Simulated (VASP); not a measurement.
# CaC2 (Pnnm) in VASP: vibrations by perturbation theory with PBEsol

Aim: the vibrations by perturbation theory of CaC2 with PBEsol.

All numbers are computed with VASP 6.6.1; they aren't measurements. Logs are shortened: lines on timing, memory, paths and dates and some standing lists are left out, and cuts for length are marked.

**1. The cell of the first run**

The typed cell holds 6 atoms: a = 4.844 Å, b = 5.261 Å, c = 3.734 Å, α = 90.00°, β = 90.00°, γ = 90.00°.

**2. Vibrations by perturbation theory, PBEsol**

Contents of INCAR:

```
SYSTEM = CaC2
  PREC = Accurate
  ENCUT = 600
  EDIFF = 1E-8
  ISMEAR = 0
  SIGMA = 0.05
  LREAL = .FALSE.
  LASPH = .TRUE.
  NELM = 120
  ALGO = Normal
  ISIF = 2
  LWAVE = .FALSE.
  LCHARG = .FALSE.
  GGA = PS
  NBANDS = 27
  IBRION = 8
  NSW = 1
  GGA_COMPAT = .FALSE.
  KPAR = 4
```

Contents of KPOINTS:

```
regular mesh
0
G
  6 6 8
  0 0 0
```

Contents of POSCAR:

```
CaC2
1.0
    4.8437752129      0.0000000000      0.0000000000
    0.0000000000      5.2611295941      0.0000000000
    0.0000000000      0.0000000000      3.7337363516
Ca C
2 4
Direct
    0.0000000000      0.0000000000      0.0000000000
    0.5000000000      0.5000000000      0.5000000000
    0.8703311130      0.5001006541      0.0000000000
    0.6296688870      0.0001006541      0.5000000000
    0.3703311130      0.9998993459      0.5000000000
    0.1296688870      0.4998993459      0.0000000000
```

Potentials or basis: VASP PAW PBE potentials, release 64 (Ca_sv, C).

On the command line:

```bash
$ cat potpaw_PBE.64/Ca_sv/POTCAR potpaw_PBE.64/C/POTCAR > POTCAR
$ mpirun -np 4 vasp_std > vasp.out
```

OUTCAR:

```text
SYSTEM = CaC2
   PREC = Accurate
   ENCUT = 600
   EDIFF = 1E-8
   ISMEAR = 0
   LREAL = .FALSE.
   LASPH = .TRUE.
   NELM = 120
   ISIF = 2
   GGA = PS
   IBRION = 8
   NSW = 1

 ion  position               nearest neighbor table
   1  0.000  0.000  0.000-   4 2.59   5 2.59   4 2.59   5 2.59
   2  0.500  0.500  0.500-   3 2.59   6 2.59   3 2.59   6 2.59
   3  0.870  0.500  0.000-   6 1.26   2 2.59   2 2.59
   4  0.630  0.000  0.500-   5 1.26   1 2.59   1 2.59
   5  0.370  1.000  0.500-   4 1.26   1 2.59   1 2.59
   6  0.130  0.500  0.000-   3 1.26   2 2.59   2 2.59

  LATTYP: Found a simple orthorhombic cell.
 ALAT       =     3.7337363516
 B/A-ratio  =     1.2972997439
 C/A-ratio  =     1.4090790293

  Lattice vectors:

 A1 = (   0.0000000000,   0.0000000000,   3.7337363516)
 A2 = (   4.8437752129,   0.0000000000,   0.0000000000)
 A3 = (   0.0000000000,   5.2611295941,   0.0000000000)

Analysis of symmetry for initial positions (statically):
=====================================================================
 Subroutine PRICEL returns:
 Original cell was already a primitive cell.

 Routine SETGRP: Setting up the symmetry group for a
 simple orthorhombic supercell.

 Subroutine GETGRP returns: Found  8 space group operations
 (whereof  4 operations were pure point group operations)
 out of a pool of  8 trial point group operations.

The static configuration has the point symmetry C_2h.
 The point group associated with its full space group is D_2h.

Analysis of symmetry for dynamics (positions and initial velocities):
=====================================================================
 Subroutine PRICEL returns:
 Original cell was already a primitive cell.

 Routine SETGRP: Setting up the symmetry group for a
 simple orthorhombic supercell.

 Subroutine GETGRP returns: Found  8 space group operations
 (whereof  4 operations were pure point group operations)
 out of a pool of  8 trial point group operations.

The dynamic configuration has the point symmetry C_2h.
 The point group associated with its full space group is D_2h.

 Subroutine INISYM returns: Found  8 space group operations
 (whereof  4 operations are pure point group operations),
 and found     1 'primitive' translations

----------------------------------------------------------------------------------------

                                     Primitive cell

  volume of cell :      95.1495

  direct lattice vectors                    reciprocal lattice vectors
     4.843775213  0.000000000  0.000000000     0.206450538  0.000000000  0.000000000
     0.000000000  5.261129594  0.000000000     0.000000000  0.190073250  0.000000000
     0.000000000  0.000000000  3.733736352     0.000000000  0.000000000  0.267828230

  length of vectors
[... 151 lines left out ...]
      2     -37.2269      2.00000
      3     -18.4553      2.00000
      4     -18.4496      2.00000
      5     -18.3532      2.00000
      6     -18.3466      2.00000
[... 709 lines left out ...]
     26       7.9165      0.00000
     27       8.4666      0.00000

 [... further k-points ...]

------------------------ aborting loop because EDIFF is reached ----------------------------------------

  FORCE on cell =-STRESS in cart. coord.  units (eV):
  Direction    XX          YY          ZZ          XY          YZ          ZX
  --------------------------------------------------------------------------------------
  -------------------------------------------------------------------------------------
  Total        0.4052713      0.1069577      0.0733074      0.0000000      0.0000000      0.0000000
  in kB        6.8241695      1.8010103      1.2343886      0.0000000      0.0000000      0.0000000
  external PRESSURE =       3.2865228 kB  Pullay stress =       0.0000000 kB

 VOLUME and BASIS-vectors are now :
 -----------------------------------------------------------------------------
  energy-cutoff  :      600.00
  volume of cell :       95.15
      direct lattice vectors                 reciprocal lattice vectors
     4.843775213  0.000000000  0.000000000     0.206450538  0.000000000  0.000000000
     0.000000000  5.261129594  0.000000000     0.000000000  0.190073250  0.000000000
     0.000000000  0.000000000  3.733736352     0.000000000  0.000000000  0.267828230

 POSITION                                       TOTAL-FORCE (eV/Angst)
 -----------------------------------------------------------------------------------
      0.00000      0.00000      0.00000         0.000000      0.000000      0.000000
      2.42189      2.63056      1.86687         0.000000      0.000000      0.000000
      4.21569      2.63109      0.00000        -0.126597     -0.001236     -0.000000
      3.04997      0.00053      1.86687         0.126597     -0.001236      0.000000
      1.79380      5.26060      1.86687        -0.126597      0.001236     -0.000000
      0.62809      2.63004      0.00000         0.126597      0.001236      0.000000
 -----------------------------------------------------------------------------------
    total drift:                               -0.000000      0.000000     -0.000000

  FREE ENERGIE OF THE ION-ELECTRON SYSTEM (eV)
  ---------------------------------------------------
  free  energy   TOTEN  =       -42.3629910186 eV

  energy  without entropy=      -42.3629910186  energy(sigma->0) =      -42.36299102

[... ionic steps 2 to 9 ...]

--------------------------------------- Ionic step       10  -------------------------------------------

------------------------ aborting loop because EDIFF is reached ----------------------------------------

--------------------------------------- Ionic step       11  -------------------------------------------

------------------------ aborting loop because EDIFF is reached ----------------------------------------

--------------------------------------- Ionic step       12  -------------------------------------------

 Free energy of the ion-electron system (eV)
  ---------------------------------------------------
  ---------------------------------------------------
  free energy    TOTEN  =        -0.11597075 eV

  energy without entropy =       -0.11597075

------------------------ aborting loop because EDIFF is reached ----------------------------------------

 INTERNAL STRAIN TENSOR  FOR ION    3  DIRECTION 3   (eV/Angst):
 -----------------------------------------------------------------------------
     0.00327 -0.00149 -4.11171
    -0.00041 -0.00062 -0.00136
    -4.08683 -0.00118  0.00049

 INTERNAL STRAIN TENSOR FOR ION    6 for displacements in x,y,z  (eV/Angst):
          X           Y           Z          XY          YZ          ZX
  --------------------------------------------------------------------------------
  x   -91.71894     1.25902     5.10293     0.09329     0.00000     0.00000
  y     0.06151    -0.05316    -0.00971     1.76192     0.00000     0.00000
  z     0.00000     0.00000     0.00000     0.00000     0.00118     4.11171

 SECOND DERIVATIVES (NOT SYMMETRIZED)
 ------------------------------------
               1X          1Y          1Z          2X          2Y          2Z          3X          3Y          3Z          4X          4Y          4Z          5X          5Y          5Z          6X          6Y          6Z
  1X    -4.571550    0.000710    0.000000    0.805294    0.000205    0.000000    0.164306    0.000282    0.000000    1.718822   -0.000739    0.000000    1.718822   -0.000739    0.000000    0.164306    0.000282    0.000000
  1Y    -0.007679   -5.232457    0.000000   -0.000239    0.859759    0.000000    0.004217    1.639011    0.000000   -0.000258    0.547338    0.000000   -0.000258    0.547338    0.000000    0.004217    1.639011    0.000000
  1Z     0.000000    0.000000   -4.325201    0.000000    0.000000    0.408823    0.000000    0.000000    0.202463    0.000000    0.000000    1.755725    0.000000    0.000000    1.755725    0.000000    0.000000    0.202463
  2X     0.805294   -0.000205    0.000000   -4.571550   -0.000710    0.000000    1.718822    0.000739    0.000000    0.164306   -0.000282    0.000000    0.164306   -0.000282    0.000000    1.718822    0.000739    0.000000
  2Y     0.000239    0.859759    0.000000    0.007679   -5.232457    0.000000    0.000258    0.547338    0.000000   -0.004217    1.639011    0.000000   -0.004217    1.639011    0.000000    0.000258    0.547338    0.000000
  2Z     0.000000    0.000000    0.408823    0.000000    0.000000   -4.325201    0.000000    0.000000    1.755725    0.000000    0.000000    0.202463    0.000000    0.000000    0.202463    0.000000    0.000000    1.755725
  3X     0.134224   -0.004528    0.000000    1.743983    0.005428    0.000000  -80.602796    0.065633    0.000000   -0.356667   -0.000995    0.000000    0.561772    0.002232    0.000000   78.519485   -0.067769    0.000000
  3Y     0.008012    1.633556    0.000000   -0.000226    0.544777    0.000000    0.059245   -3.266362    0.000000   -0.002321    1.003415    0.000000    0.000329    0.062383    0.000000   -0.065039    0.022230    0.000000
  3Z     0.000000    0.000000    0.200878    0.000000    0.000000    1.747791    0.000000    0.000000   -2.000556    0.000000    0.000000    0.266329    0.000000    0.000000    0.034202    0.000000    0.000000   -0.248644
  4X     1.743983   -0.005428    0.000000    0.134224    0.004528    0.000000   -0.356667    0.000995    0.000000  -80.602796   -0.065633    0.000000   78.519485    0.067769    0.000000    0.561772   -0.002232    0.000000
  4Y     0.000226    0.544777    0.000000   -0.008012    1.633556    0.000000    0.002321    1.003415    0.000000   -0.059245   -3.266362    0.000000    0.065039    0.022230    0.000000   -0.000329    0.062383    0.000000
  4Z     0.000000    0.000000    1.747791    0.000000    0.000000    0.200878    0.000000    0.000000    0.266329    0.000000    0.000000   -2.000556    0.000000    0.000000   -0.248644    0.000000    0.000000    0.034202
  5X     1.743983   -0.005428    0.000000    0.134224    0.004528    0.000000    0.561772   -0.002232    0.000000   78.519485    0.067769    0.000000  -80.602796   -0.065633    0.000000   -0.356667    0.000995    0.000000
  5Y     0.000226    0.544777    0.000000   -0.008012    1.633556    0.000000   -0.000329    0.062383    0.000000    0.065039    0.022230    0.000000   -0.059245   -3.266362    0.000000    0.002321    1.003415    0.000000
  5Z     0.000000    0.000000    1.747791    0.000000    0.000000    0.200878    0.000000    0.000000    0.034202    0.000000    0.000000   -0.248644    0.000000    0.000000   -2.000556    0.000000    0.000000    0.266329
  6X     0.134224   -0.004528    0.000000    1.743983    0.005428    0.000000   78.519485   -0.067769    0.000000    0.561772    0.002232    0.000000   -0.356667   -0.000995    0.000000  -80.602796    0.065633    0.000000
  6Y     0.008012    1.633556    0.000000   -0.000226    0.544777    0.000000   -0.065039    0.022230    0.000000    0.000329    0.062383    0.000000   -0.002321    1.003415    0.000000    0.059245   -3.266362    0.000000
  6Z     0.000000    0.000000    0.200878    0.000000    0.000000    1.747791    0.000000    0.000000   -0.248644    0.000000    0.000000    0.034202    0.000000    0.000000    0.266329    0.000000    0.000000   -2.000556

 Eigenvectors and eigenvalues of the dynamical matrix
 ----------------------------------------------------

   1 f  =   57.065882 THz   358.555513 2PiTHz 1903.512939 cm-1   236.005419 meV
             X         Y         Z           dx          dy          dz
      0.000000  0.000000  0.000000     0.000000   -0.000000    0.000000
      2.421888  2.630565  1.866868    -0.000000   -0.000000   -0.000000
      4.215688  2.631094  0.000000     0.500000   -0.000414   -0.000000
      3.049975  0.000530  1.866868     0.500000    0.000414   -0.000000
      1.793801  5.260600  1.866868    -0.500000   -0.000414   -0.000000
      0.628087  2.630035  0.000000    -0.500000    0.000414    0.000000
[... 145 lines left out ...]
  18 f/i=    0.010006 THz     0.062869 2PiTHz    0.333764 cm-1     0.041381 meV
             X         Y         Z           dx          dy          dz
      0.000000  0.000000  0.000000     0.558849   -0.001040   -0.000000
      2.421888  2.630565  1.866868     0.558849    0.001040   -0.000000
      4.215688  2.631094  0.000000     0.306338   -0.000228   -0.000000
      3.049975  0.000530  1.866868     0.306338    0.000228   -0.000000
      1.793801  5.260600  1.866868     0.306338    0.000228   -0.000000
      0.628087  2.630035  0.000000     0.306338   -0.000228   -0.000000

--------------------------------------------------------------------------------------------------------

 ELASTIC MODULI CONTR FROM IONIC RELAXATION (kBar)
 Direction    XX          YY          ZZ          XY          YZ          ZX
 --------------------------------------------------------------------------------
 XX       -3581.5052     49.1436    199.2603     -0.0000     -0.0000     -0.0000
 YY          49.1436     -0.7529     -2.7436      0.0000      0.0000      0.0000
 ZZ         199.2603     -2.7436    -11.0872      0.0000      0.0000      0.0000
 XY          -0.0000      0.0000      0.0000    -49.4441      0.0000     -0.0000
 YZ          -0.0000      0.0000      0.0000      0.0000     -0.0001     -0.0000
 ZX          -0.0000      0.0000      0.0000     -0.0000     -0.0000   -573.9299
 --------------------------------------------------------------------------------
```

Wall time 12 min (4 MPI ranks of Intel Xeon 6975P-C (Granite Rapids), shared host); peak memory 0.94 GiB.

Results:

* Highest phonon frequency at Γ: 1904 cm⁻¹

Phonon frequencies in cm⁻¹ (negative: imaginary):
```tsv
q point	frequencies
(0.000, 0.000, 0.000)	0 0 0 122 124 185 188 212 231 261 266 270 274 281 309 322 1893 1904
```

Caveat: the PAW data sets were made with another functional, which shifts forces and pressure a little.
